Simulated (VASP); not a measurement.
MgTe (zinc blende): the band gap from VASP (plane waves, PAW) at several levels of theory. Gaps are without spin-orbit coupling. Each level names its cell: its own relaxed one, PBE's, or the starting one. A gap is the smallest over the k-mesh and a band path; hybrids may have named points in place of the path, and GW has the mesh alone. The mesh is coarse and the basis finite, so the quasiparticle values are not converged. The errors mix the missing spin-orbit coupling with the functional's own.

```json
[
 {"level": "LDA (own cell)", "band gap (eV)": "2.41", "error against measurement (eV)": "-1.26"},
 {"level": "PBE (own cell)", "band gap (eV)": "2.32", "error against measurement (eV)": "-1.35"},
 {"level": "PBEsol (own cell)", "band gap (eV)": "2.34", "error against measurement (eV)": "-1.33"},
 {"level": "HSE06 (PBE cell)", "band gap (eV)": "3.09", "error against measurement (eV)": "-0.58"},
 {"level": "HSEsol (PBE cell)", "band gap (eV)": "2.98", "error against measurement (eV)": "-0.69"},
 {"level": "Hartree-Fock (PBE cell)", "band gap (eV)": "8.04", "error against measurement (eV)": "+4.37"},
 {"level": "G0W0@PBE (starting cell)", "band gap (eV)": "3.90", "error against measurement (eV)": "+0.23"},
 {"level": "evGW0@PBE (starting cell)", "band gap (eV)": "4.15", "error against measurement (eV)": "+0.48"}
]
```

Measured: 3.67 eV at 2 K (as given by arXiv:1206.3780).

The cell of the LDA (own cell) run:

Space group F-43m (No. 216); a = b = c = 6.3667 Å, α = β = γ = 90.00°

| atom | site | symmetry | x | y | z |
|---|---|---|---|---|---|
| Mg | 4a | -43m | 0.0000 | 0.0000 | 0.0000 |
| Te | 4d | -43m | 0.7500 | 0.7500 | 0.7500 |
(The calculation used a cell of 2 atoms; values per cell refer to that cell.)

Only levels that ran to the end are used. Left out are those held back, those with too coarse a band path, GW runs whose mesh misses a band edge, hybrids' fits of cells that aren't cubic and levels without matching references; a question may draw on a part of the rest.

The compound is MgTe in the zinc blende structure, whereas wurtzite is the usual form.
